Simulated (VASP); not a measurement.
A run of VASP 6.6.1 is set up as follows.

File INCAR:

```
PREC = Accurate
ENCUT = 520
EDIFF = 1E-6
ISMEAR = 0
SIGMA = 0.05
LREAL = False
LASPH = True
NELM = 150
ALGO = Normal
ISIF = 2
LWAVE = False
LCHARG = False
ISPIN = 2
MAGMOM = 1 1 0 0
LORBIT = 11
NUPDOWN = 3
LMAXMIX = 4
LDAU = True
LDAUTYPE = 2
LDAUL = 2 -1
LDAUU = 8 0
LDAUJ = 0 0
LDAUPRINT = 1
GGA = PE
NBANDS = 28
```

Contents of KPOINTS:

```
regular mesh
0
Gamma
  6 6 4
```

The input POSCAR:

```
NiS
1.0
    3.4250012100      0.0000000000      0.0000000000
   -1.7125006100      2.9661380600      0.0000000000
    0.0000000000      0.0000000000      5.3399998700
Ni S
2 2
Direct
    0.0000000000      0.0000000000      0.0000000000
    0.0000000000      0.0000000000      0.5000000000
    0.3333333333      0.6666666667      0.2500000000
    0.6666666667      0.3333333333      0.7500000000
```

Potentials or basis: VASP PAW PBE potentials, release 64 (Ni, S).

The run is started by

```sh
$ cat potpaw_PBE.64/Ni/POTCAR potpaw_PBE.64/S/POTCAR > POTCAR
$ mpirun -np 1 vasp_std > vasp.out
```

**Question.** What does it give for the pressure?

**Answer.** 8.3 GPa.

Eigenvalues of the final occupation matrices:
| site | spin | trace | eigenvalues |
| --- | --- | --- | --- |
| site 1 d | 1 | 4.94 | 0.97 0.97 0.98 1.01 1.01 |
| site 1 d | 2 | 3.53 | 0.31 0.31 0.97 0.97 0.97 |
| site 2 d | 1 | 4.94 | 0.97 0.97 0.98 1.01 1.01 |
| site 2 d | 2 | 3.53 | 0.31 0.31 0.97 0.97 0.97 |

Caveat: the total moment is fixed, so each spin has its own Fermi level. The state reached can hang on the start; a lower one may exist.

The PBE+U single point behind this (4 atoms in its input) took 2 min on one MPI rank of AMD EPYC 7R43 (Zen 3). The host was shared with other jobs.
